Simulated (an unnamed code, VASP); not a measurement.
**CoSi2 in two plane-wave programs**

Aim: how closely do two programs agree when they are given the same cell, functional and k mesh? The structure shown is the start of the unnamed-code relaxation below; VASP solves that cell, so the two are compared at the walk's first step.

Calculated with the unnamed code; plane waves, with VASP 6.6.1 beside it; PBEsol.

## 1. Set-up

The structure is orthorhombic, space group Immm (No. 71). The conventional cell has a = 3.606 Å, b = 3.770 Å, c = 5.412 Å, α = 90.00°, β = 90.00°, γ = 90.00°. Si has 4 Co at 2.27 to 2.30 Å nearest. Nearest to Co lie 8 Si at 2.27 to 2.30 Å. Farther neighbours are not listed.

## 2. The unnamed code: relaxation, PBEsol

The unnamed code runs on its PAW soft_1 files.

The two programs are compared at the cell with which this relaxation starts, whose forces are those of its first step.

File input.yaml:

```yaml
crystal:
  lattice:
    - [-0.0578880958, 2.6079121178, 2.7061182625]
    - [2.6079121178, -0.0578880958, 2.7061182625]
    - [2.5500240221, 2.5500240221, 0.0]
  atoms:
    - { symbol: Si, position: [0.2557574431, 0.2557574431, 0.2442425569] }
    - { symbol: Si, position: [0.7442425569, 0.7442425569, 0.7557574431] }
    - { symbol: Co, position: [0.0, 0.0, 0.0] }
  conventional_axes: [[0, 0, 1], [1, -1, 0], [1, 1, -1]]
kpoints:
  mp_grid: { grid: [16, 16, 16] }
hamiltonian:
  xc: pbesol
  pseudopotentials: { kind: paw, paw: { folder: soft_1 }, xc_functional: pbe }
scf:
  occupations: { method: methfessel_paxton, width: 0.2 }
output:
  forces: true
  stress: true
  eigenvalues: true
relax:
  adjacent_minimum: "off"
  f_tol: 0.001
  max_steps: 60
  cell: { stress_tol: 0.01, fix: [a, angles] }
```

On the command line:

```bash
> dft run input.yaml --threads 4 --pin off --max-ram 10240MiB --backend cpu --events-out ev --progress --plain --runs-dir out
```

Numbers of over 12 decimals in the logs are rounded to 6 here.

The program printed:

```text
Engine: dft, x86_64-unknown-linux-gnu
Pseudopotentials: kind: paw
Pseudopotential: Si, paw, valence charge 4, recommended cutoff 420 eV (normal), soft_1/Si.paw
Pseudopotential: Co, paw, valence charge 17, recommended cutoff 420 eV (normal), soft_1/Co.paw
Functional definition: PBEsol
  exchange = pbesol_x
  correlation = pbesol_c
Crystal: 3 atoms, lattice volume = 36.792 Å³
Basis set: ecut = 420 eV, 721 PW (Γ), exchange–correlation on 54×54×50 points (8 copies of the dense FFT grid, shifted against one another)
Bands: 17, of which v1, the nominal top of the filled ones, is band 13 counted from 1 (12 counted from 0)
Symmetry: 8 space group operations
Space group: Immm (ITA 71), of the structure as read, at distance tolerance 3.3e-5 Å
k-points: 621 of 4096
Non-local potential: Si, projectors of the file, l = 0: 2, l = 1: 2, l = 2: 1
Non-local potential: Co, projectors of the file, l = 0: 3, l = 1: 2, l = 2: 3, l = 3: 1
PAW form: soft (Blöchl's): semilocal exchange-correlation on the pseudo side does not see the compensation charge
PAW frozen core: Si, regenerated for the run's functional, and the local potential with it (the file was generated under x = pbe(κ = 0.804, μ = 0.219515), c = pbe(β = 0.066725))
PAW frozen core: Co, regenerated for the run's functional, and the local potential with it (the file was generated under x = pbe(κ = 0.804, μ = 0.219515), c = pbe(β = 0.066725))
PAW one-centre angular grid: Si, 110 points (default); XC on 64 Gauss nodes
PAW one-centre angular grid: Co, 590 points (default); XC on 64 Gauss nodes
Initial density: superposition of atomic densities (chi_scale 0.1, normalization cell, long waves kept (reshape's long-wave potential 0.00 eV rms))
Initial wavefunctions: pseudopotential atomic-orbital guess
Functional: x = pbesol(κ = 0.804, μ = 0.123457), c = pbesol(β = 0.046)
SCF iter   1: F=—  HF=-6338.888519 eV  |F-HF|=—  |Δ(HF+E_count)|=         —  Δρ=1.36e-1  dr2=7.63e0  ethr=3.10e-3  ⟨swp⟩=5.1  Hψ=53833  notcnv=0
preconditioner: auto → Kerker (q_TF=auto, 2.558 Å⁻¹)  [metal: Δε(μ)=0.008 eV  Ē_g=9.024 eV  σ=0.200 eV  W_gap=0.03  n_scr=14 (ndim 8)  ℏωp=25.2 eV  f_vac=0.000  D(μ)=0.87/eV (n_scr^D=4)]
SCF iter   2: F=—  HF=-6338.174254 eV  |F-HF|=—  |Δ(HF+E_count)|=   7.14e-1  S|Δr|=    0.00e0  Δρ=5.93e-2  dr2=2.00e0  ethr=3.10e-3  ⟨swp⟩=2.8  Hψ=22236  notcnv=0  defer=123
SCF iter   3: F=—  HF=-6337.713929 eV  |F-HF|=—  |Δ(HF+E_count)|=   4.60e-1  S|Δr|=    0.00e0  Δρ=2.09e-2  dr2=2.23e-1  ethr=3.10e-3  ⟨swp⟩=2.1  Hψ=18344  notcnv=0  defer=123
SCF iter   4: F=—  HF=-6337.686898 eV  |F-HF|=—  |Δ(HF+E_count)|=   2.70e-2  S|Δr|=    0.00e0  Δρ=9.86e-3  dr2=2.56e-2  ethr=8.90e-4  ⟨swp⟩=1.2  Hψ=15584  notcnv=0  defer=116
SCF iter   5: F=—  HF=-6337.686196 eV  |F-HF|=—  |Δ(HF+E_count)|=   7.02e-4  S|Δr|=    0.00e0  Δρ=3.55e-3  dr2=5.84e-3  ethr=1.03e-4  ⟨swp⟩=1.1  Hψ=10929  notcnv=0  defer=112
SCF iter   6: F=—  HF=-6337.685384 eV  |F-HF|=—  |Δ(HF+E_count)|=   8.12e-4  S|Δr|=    0.00e0  Δρ=9.66e-4  dr2=5.38e-4  ethr=2.33e-5  ⟨swp⟩=1.0  Hψ=10520  notcnv=0  defer=112
SCF iter   7: F=—  HF=-6337.685346 eV  |F-HF|=—  |Δ(HF+E_count)|=   3.82e-5  S|Δr|=    0.00e0  Δρ=1.44e-4  dr2=1.25e-5  ethr=2.15e-6  ⟨swp⟩=2.1  Hψ=15598  notcnv=0  defer=112
SCF iter   8: F=—  HF=-6337.685338 eV  |F-HF|=—  |Δ(HF+E_count)|=   7.69e-6  S|Δr|=    0.00e0  Δρ=1.86e-5  dr2=1.61e-7  ethr=4.98e-8  ⟨swp⟩=2.1  Hψ=13392  notcnv=0  defer=112
SCF iter   9: F=-6337.685338 eV  HF=-6337.685338 eV  |F-HF|=3.34e-9  |Δ(HF+E_count)|=   3.24e-9  S|Δr|=    0.00e0  Δρ=4.75e-6  dr2=6.83e-9  ethr=4.00e-10  ⟨swp⟩=6.2  Hψ=50678  notcnv=0
SCF 1 converged in 9 iterations: F = -6337.685338 eV  dr2 = 6.83e-9
  greatest PAW one-centre occupation: 1.000 electrons in one spin orbital (limit 2), on the Co atom at site 2 (counted from 0), in its partial waves of l = 1
relax step   1: F+E_penalty+E_count = -6337.68533795 eV  Δ(F+E_penalty+E_count) = +0.000e0 eV  max|allowed force component| = 1.174e-1 eV/Å  Δτ_max = 0.0000 Å  P = +3.877 GPa  Ω = 36.792 Å³  fix = [a, alpha, beta, gamma]  reactions: a +8.945 GPa  (9 SCF iters, dr2 threshold 1.00e-7 eV, accepted)
[...]
relax step   3: F+E_penalty+E_count = -6337.68830959 eV  Δ(F+E_penalty+E_count) = -1.073e-3 eV  max|allowed force component| = 1.171e-3 eV/Å  Δτ_max = 0.0077 Å  P = +2.143 GPa  Ω = 37.099 Å³  energy of the carried Pulay correction = -1.012e-4 eV  fix = [a, alpha, beta, gamma]  reactions: a +6.281 GPa  (5 SCF iters, dr2 threshold 3.00e-7 eV, accepted)
[...]
relax step   4: F+E_penalty+E_count = -6337.68831376 eV  Δ(F+E_penalty+E_count) = -4.178e-6 eV  max|allowed force component| = 2.663e-3 eV/Å  Δτ_max = 0.0003 Å  P = +2.058 GPa  Ω = 37.114 Å³  energy of the carried Pulay correction = -1.063e-4 eV  fix = [a, alpha, beta, gamma]  reactions: a +6.232 GPa  (3 SCF iters, dr2 threshold 5.21e-8 eV, accepted)
[...]
relax step   5: F+E_penalty+E_count = -6337.68831667 eV  Δ(F+E_penalty+E_count) = -2.901e-6 eV  max|allowed force component| = 7.948e-5 eV/Å  Δτ_max = 0.0003 Å  P = +2.078 GPa  Ω = 37.110 Å³  energy of the carried Pulay correction = -1.050e-4 eV  fix = [a, alpha, beta, gamma]  reactions: a +6.235 GPa  (3 SCF iters, dr2 threshold 4.58e-9 eV, accepted)
[...]
relax step   6: F+E_penalty+E_count = -6337.68841841 eV  Δ(F+E_penalty+E_count) = -1.017e-4 eV  max|allowed force component| = 6.933e-5 eV/Å  Δτ_max = 0.0000 Å  P = +2.077 GPa  Ω = 37.110 Å³  fix = [a, alpha, beta, gamma]  reactions: a +6.235 GPa  stress off target by 2.04e-3 GPa on what of the cell is left free  SCF on the basis re-selected at this cell (its energy is not comparable with the rows above)  (6 SCF iters)
basis re-selected at this cell: Δ(F+E_penalty+E_count) = -1.017e-4 eV, ΔP = -0.000 GPa vs the last step (what re-selecting the basis moved, of the pressure what is left beyond the Pulay correction that the steps carried, after the strain that the cell walked since its last selection, with what the two solves' SCF thresholds leave and, on support functions, any second-order correction that the steps lacked; it is no m [...]
SCF converged after 6 iterations
Stability not checked: this state was not tested for a lower state beside it, because cold or Methfessel-Paxton smearing, or corrected tetrahedra, fill the levels in a way that the test cannot read (fill_not_monotonic; see scf.lower_state_search)
Free energy (F): -6337.688418 eV
Harris-Foulkes:  -6337.688418 eV  (|F-HF|=1.82e-12)
Internal energy: -6337.688900 eV  (E = F + TS)
E sigma→0 (E₀):  -6337.688539 eV
Entropy (-TS):   0.000482 eV (0.161 meV/atom)
Fermi energy:    13.345081 eV
--- Per-component energies (eV) ---
  E_band       = -273.689251
  E_kinetic    = 386.601623
  E_local      = -3870.187690  (includes V_loc(G=0)·N_el)
  E_nonlocal   = 481.461393
  E_hartree    = 1756.042174
  E_xc         = -209.118331
  E_vxc        = -221.576501  (∫ρ·V_xc dr)
  E_paw        = -2536.758705  (= ΣΔE_a)
  E_vpaw       = -562.072428  (= ΣTr[D̂ρ^β])
  E_aug_tail   = 0.000028  (compensation charges beyond the density's cutoff)
  E_ewald      = -2345.980932
  E_core_change = 0.251541  (= ΣΔE_core)
  E_smearing   = 0.000482  (= −TS)
  E_closure    = 0.000000  (closes the sum)
  Σ components = -6337.688418   (vs F -6337.688418, Δ=0.00e0)
--- Forces (eV/Å), atoms counted from 1 ---
  atom   1  Si    -0.00000000    -0.00000000     0.00006933
  atom   2  Si     0.00000000     0.00000000    -0.00006933
  atom   3  Co     0.00000000     0.00000000    -0.00000000
  max |Σ_I F_I| component: 1.04e-17 eV/Å
--- Stress (GPa, compression-positive) ---
        3.117064       3.118030       0.000000
        3.118030       3.117064       0.000000
        0.000000       0.000000      -0.002038
  P = ⅓ Tr σ = 2.0774 GPa (20.774 kbar)
--- Band table (eV; the first three rows and the last of 621) ---
  k-point 0: bands = [... 9 lower, 11.4343, 14.3305, 16.4049, 16.5382, 16.5846, 16.9355, 17.2023, 17.4253]
  k-point 1: bands = [... 9 lower, 11.4114, 14.4326, 15.6543, 15.9266, 16.5923, 17.0542, 17.4901, 18.1423]
  k-point 2: bands = [... 9 lower, 11.3516, 14.3664, 14.8370, 15.4119, 16.0340, 17.4408, 17.6062, 18.6088]
  k-point 620: bands = [... 9 lower, 11.1868, 11.2164, 11.2684, 11.9766, 15.1806, 16.4984, 21.9388, 23.2768]
--- Relaxed structure (5 steps of the walk, 5 accepted, 1 SCFs on fresh bases) ---
  F+E_penalty+E_count = -6337.68841841 eV   max|allowed force component| = 6.933e-5 eV/Å   (the final SCF, on the basis selected at the relaxed cell)
  cell:  # Å, volume = 37.1103 Å³
    - [-0.060338, 2.610362, 2.724549]
    - [2.610362, -0.060338, 2.724549]
    - [2.550024, 2.550024, 4.7115871552907344e-11]
  atoms:
    - { symbol: Si, position: [0.258025, 0.258025, 0.241975] }
    - { symbol: Si, position: [0.741975, 0.741975, 0.758025] }
    - { symbol: Co, position: [0, 0, 0] }
```

It took 76 s on 4 threads of Intel Xeon at 2.50GHz (Skylake/Cascade Lake), shared host; peak memory 0.69 GiB.

The column dr2 measures how far the density is from self-consistency, as an energy; F and HF (Harris–Foulkes) agree once it is small.

## 3. VASP: single point, PBEsol, start cell, pair 1

The same cell, functional, mesh and smearing now go to VASP, with its own data sets.

Lines of VASP's logs that name or quote its potential files are left out.

File INCAR:

```
SYSTEM = CoSi2
PREC = Accurate
ENCUT = 520
EDIFF = 1E-06
NELM = 120
ISMEAR = 1
SIGMA = 0.2
LREAL = .FALSE.
ALGO = Normal
GGA = PS
NBANDS = 14
LASPH = .TRUE.
LORBIT = 11
LWAVE = .FALSE.
LCHARG = .FALSE.
ISIF = 2
GGA_COMPAT = .FALSE.
KPAR = 2
```

File POSCAR:

```
CoSi2
1.0
   -0.0578880000      2.6079120000      2.7061180000
    2.6079120000     -0.0578880000      2.7061180000
    2.5500240000      2.5500240000      0.0000000000
Si Co
2 1
Direct
    0.2557574171      0.2557574171      0.2442425829
    0.7442425829      0.7442425829      0.7557574171
    0.0000000000      0.0000000000      0.0000000000
```

File KPOINTS:

```
Automatic mesh
0
Gamma
16 16 16
0 0 0
```

PAW data sets: Si and Co (PBE family, release 64).

On the command line:

```bash
> mpirun -np 2 vasp_std
```

The program printed:

```text
[banner, memory and clock lines left out]
running    2 mpi-ranks, on    1 nodes
 distrk:  each k-point on    1 cores,    2 groups
 distr:  one band on    1 cores,    1 groups

 POSCAR found type information on POSCAR SiCo
 POSCAR found :  2 types and       3 ions
|                                                                             |
|               ----> ADVICE to this user running VASP <----                  |
|                                                                             |
|     You enforced a specific xc type in the INCAR file but a different       |
|     [... a line on the potential file left out ...]
|     I HOPE YOU KNOW WHAT YOU ARE DOING!                                     |
|                                                                             |

 LDA part: xc-table for (Slater+PW92), standard interpolation
 POSCAR, INCAR and KPOINTS ok, starting setup
 FFT: planning ... GRIDC
 FFT: planning ... GRID_SOFT
 FFT: planning ... GRID
 WAVECAR not read
 entering main loop
       N       E                     dE             d eps       ncg     rms          rms(c)
DAV:   1     0.646777379509E+02    0.64678E+02   -0.69536E+03 17468   0.117E+03
DAV:   2    -0.188096947234E+02   -0.83487E+02   -0.75747E+02 18282   0.228E+02
DAV:   3    -0.225085880060E+02   -0.36989E+01   -0.36032E+01 22776   0.544E+01
DAV:   4    -0.225796735166E+02   -0.71086E-01   -0.70988E-01 20602   0.717E+00
DAV:   5    -0.225818354695E+02   -0.21620E-02   -0.21617E-02 23432   0.131E+00    0.157E+01
DAV:   6    -0.260224249137E+02   -0.34406E+01   -0.31663E+01 19912   0.122E+02    0.174E+01
DAV:   7    -0.209822250537E+02    0.50402E+01   -0.13945E+01 22180   0.956E+01    0.368E+00
DAV:   8    -0.209841160345E+02   -0.18910E-02   -0.96173E-01 21412   0.707E+00    0.195E+00
DAV:   9    -0.209452641493E+02    0.38852E-01   -0.97738E-02 21456   0.634E+00    0.462E-01
DAV:  10    -0.209448307892E+02    0.43336E-03   -0.70430E-03 26154   0.122E+00    0.109E-01
DAV:  11    -0.209446792721E+02    0.15152E-03   -0.61751E-04 25098   0.480E-01    0.409E-02
DAV:  12    -0.209446881617E+02   -0.88896E-05   -0.34067E-05 20410   0.480E-02    0.196E-02
DAV:  13    -0.209446870325E+02    0.11292E-05   -0.25606E-06 21388   0.233E-02    0.607E-03
DAV:  14    -0.209446870701E+02   -0.37569E-07   -0.70942E-07 12110   0.108E-02
   1 F= -.20944687E+02 E0= -.20944811E+02  d E =0.373101E-03
```

Hardware: 2 MPI ranks of Intel Xeon Platinum 8375C at 2.90GHz (Ice Lake), shared host.

From OUTCAR (step 3):

```text
ion  position               nearest neighbor table
   1  0.256  0.256  0.244-   3 2.27   3 2.27   3 2.30   3 2.30   2 2.61   2 2.61   2 2.61   2 2.61
                             2 2.64   2 2.77
   2  0.744  0.744  0.756-   3 2.27   3 2.27   3 2.30   3 2.30   1 2.61   1 2.61   1 2.61   1 2.61
                             1 2.64   1 2.77
   3  0.000  0.000  0.000-   2 2.27   1 2.27   2 2.27   1 2.27   2 2.30   2 2.30   1 2.30   1 2.30

  LATTYP: Found a body centered orthorhombic cell.
 ALAT       =     3.6062785252
 B/A-ratio  =     1.0454019256
 C/A-ratio  =     1.5007814738

 Subroutine GETGRP returns: Found  8 space group operations
 (whereof  8 operations were pure point group operations)

The static configuration has the point symmetry D_2h.

 Found    621 irreducible k-points:

   k-points           NKPTS =    621   k-points in BZ     NKDIM =    621   number of bands    NBANDS=     14

   dimension x,y,z NGX =    28 NGY =   28 NGZ =   28
   dimension x,y,z NGXF=    56 NGYF=   56 NGZF=   56

   ENCUT  =  520.0 eV  38.22 Ry    6.18 a.u.   6.99  6.99  6.71*2*pi/ulx,y,z

   NELECT =      17.0000    total number of electrons

 k-points in reciprocal lattice and weights: Automatic mesh
   0.00000000  0.00000000  0.00000000       0.000
   0.06250000 -0.00000000  0.00000000       0.001
   0.12500000 -0.00000000  0.00000000       0.001
   0.18750000 -0.00000000  0.00000000       0.001
   0.25000000 -0.00000000  0.00000000       0.001
   0.31250000 -0.00000000  0.00000000       0.001
   0.37500000 -0.00000000  0.00000000       0.001
   0.43750000  0.00000000  0.00000000       0.001
   0.50000000 -0.00000000  0.00000000       0.000
[...]
0.25000000  0.25000000  0.50000000       0.000
  -0.25000000  0.25000000  0.50000000       0.000

 average (electrostatic) potential at core
       1 -78.5545       2 -78.5545       3 -77.5502

 E-fermi :  10.5903

 k-point     1 :       0.0000    0.0000    0.0000
  band No.  band energies     occupation
    ...
      2       6.1254      2.00000
      3       6.4053      2.00000
      4       6.4333      2.00000
      5       8.4461      2.00000
      6       8.6412      2.00000
      7      11.6915     -0.00000
      8      13.7105     -0.00000
      9      13.8329     -0.00000
     10      13.8860     -0.00000
     11      14.2338     -0.00000
    ...

 k-point     2 :       0.0625   -0.0000    0.0000
  band No.  band energies     occupation
    ...
      2       6.0180      2.00000
      3       6.4182      2.00000
      4       6.4282      2.00000
      5       8.4265      2.00000
      6       8.6242      2.00000
      7      11.6322     -0.00000
      8      12.8841     -0.00000
      9      13.4184     -0.00000
     10      13.8245     -0.00000
     11      14.5806     -0.00000
    ...

 k-point     3 :       0.1250   -0.0000    0.0000
  band No.  band energies     occupation
    ...
      2       5.6441      2.00000
      3       6.4459      2.00000
      4       6.4935      2.00000
      5       8.3770      2.00000
      6       8.5811      2.00000
      7      11.1097     -0.00149
      8      12.4604     -0.00000
      9      13.0206     -0.00000
     10      13.2930     -0.00000
     11      14.9698      0.00000
    ...

  Total        1.1121796      1.1121796      0.4432145      0.9400543      0.0000000      0.0000000
  in kB       48.4325066     48.4325066     19.3008299     40.9368991      0.0000000      0.0000000
  external PRESSURE =      38.7219477 kB  Pullay stress =       0.0000000 kB

  energy-cutoff  :      520.00
  volume of cell :       36.79
      direct lattice vectors                 reciprocal lattice vectors
    -0.057888000  2.607912000  2.706118000    -0.187560957  0.187560957  0.184766518
     2.607912000 -0.057888000  2.706118000     0.187560957 -0.187560957  0.184766518
     2.550024000  2.550024000  0.000000000     0.196076586  0.196076586 -0.184766518

 POSITION                                       TOTAL-FORCE (eV/Angst)
 -----------------------------------------------------------------------------------
      1.27501      1.27501      1.38422        -0.000000     -0.000000      0.118072
      3.82504      3.82504      4.02802         0.000000      0.000000     -0.118072
      0.00000      0.00000      0.00000         0.000000      0.000000      0.000000
 -----------------------------------------------------------------------------------
    total drift:                               -0.000000     -0.000000      0.000000

  FREE ENERGIE OF THE ION-ELECTRON SYSTEM (eV)
  ---------------------------------------------------
  free  energy   TOTEN  =       -20.9446870701 eV

  energy  without entropy=      -20.9450601708  energy(sigma->0) =      -20.94481144

 total charge
# of ion       s       p       d       tot
------------------------------------------
    1        0.717   0.901   0.000   1.618
    2        0.717   0.901   0.000   1.618
    3        0.564   0.771   7.647   8.982
--------------------------------------------------
tot          1.999   2.573   7.647  12.218

[... 3 further parts left out ...]
```

This run has no spin polarisation, so a moment on Co, if there is one, isn't seen. Its electron count is odd, so without a moment it is a metal by construction.

## 4. Differences

Known differences besides the potentials themselves: the data sets hold 25 valence electrons in the unnamed code (on its PAW soft_1 files) and 17 in VASP; the cutoff is 420 eV in the unnamed code and 520 eV in VASP; the unnamed code makes its cores anew for this functional, VASP keeps those of its PBE data sets. Total energies have different zeros and are not compared.

Forces (eV/Å; atoms numbered as in POSCAR):

| atom | unnamed code x, y, z | VASP x, y, z |
| --- | --- | --- |
| Si1 | 0.000, 0.000, 0.117 | 0.000, 0.000, 0.118 |
| Si2 | 0.000, 0.000, -0.117 | 0.000, 0.000, -0.118 |
| Co3 | 0.000, 0.000, 0.000 | 0.000, 0.000, 0.000 |

The forces differ by 0.3 meV/Å r.m.s., which is 0.6 % of the r.m.s. force of 0.056 eV/Å (both taken over all components).

## 5. The unnamed code: relaxation, PBEsol

The two programs are compared at the cell with which this relaxation starts, whose forces are those of its first step. The cell compared in this pair holds 36.98 Å³, against 36.79 Å³ for the pair before.

The structure compared here is the start of the unnamed-code relaxation; VASP solves that cell, so the two are compared at the walk's first step.

input.yaml, the sections that differ from step 2:

```yaml
crystal:
  lattice:
    - [-0.0277752522, 2.6309247747, 2.6717842266]
    - [2.6309247747, -0.0277752522, 2.6717842266]
    - [2.6031495225, 2.6031495225, 0.0]
  atoms:
    - { symbol: Si, position: [0.2517040361, 0.2517040361, 0.2482959639] }
    - { symbol: Si, position: [0.7482959639, 0.7482959639, 0.7517040361] }
    - { symbol: Co, position: [0.0, 0.0, 0.0] }
  conventional_axes: [[0, 0, 1], [1, -1, 0], [1, 1, -1]]
# kpoints, hamiltonian, scf, output, relax: as in step 2
```

On the command line:

```bash
> dft run input.yaml --threads 4 --pin off --max-ram 10240MiB --backend cpu --events-out ev --progress --plain --runs-dir out
```

The program printed:

```text
[...]
Crystal: 3 atoms, lattice volume = 36.983 Å³
Basis set: ecut = 420 eV, 721 PW (Γ), exchange–correlation on 54×54×50 points (8 copies of the dense FFT grid, shifted against one another)
Bands: 17, of which v1, the nominal top of the filled ones, is band 13 counted from 1 (12 counted from 0)
Symmetry: 8 space group operations
[...]
k-points: 621 of 4096
[...]
--- Relaxed structure (5 steps of the walk, 5 accepted, 1 SCFs on fresh bases) ---
[...]
cell:  # Å, volume = 37.2576 Å³
    - [-0.029313, 2.632462, 2.688528]
    - [2.632462, -0.029313, 2.688528]
    - [2.6031495225, 2.6031495225, 0.0]
  atoms:
    - { symbol: Si, position: [0.253630, 0.253630, 0.246370] }
    - { symbol: Si, position: [0.746370, 0.746370, 0.753630] }
    - { symbol: Co, position: [0, 0, 0] }
[key lines of the parts left out:]
SCF converged after 6 iterations
Free energy (F): -6337.712658 eV
Fermi energy:    13.253499 eV
P = ⅓ Tr σ = 1.2303 GPa (12.303 kbar)
```

Wall time 80 s (4 threads of Intel Xeon at 2.50GHz (Skylake/Cascade Lake), shared host); peak memory 0.68 GiB.

(Part 1 of 2 ends here.)

[Lines on the potential files, build, host, timing and source positions are cut from VASP's logs without a mark.]

[Logs are printed without paths, hosts, clocks, repeated set-up lines and the standing remarks that a program may print on its own settings, such as how far it seeks lower states.]

[Hosts, paths, dates, database ids (printed as entryN), source tags and the programs' standing remarks are cut or masked in the printed files.]

[VASP runs that did not converge can be left out without a line of their own.]
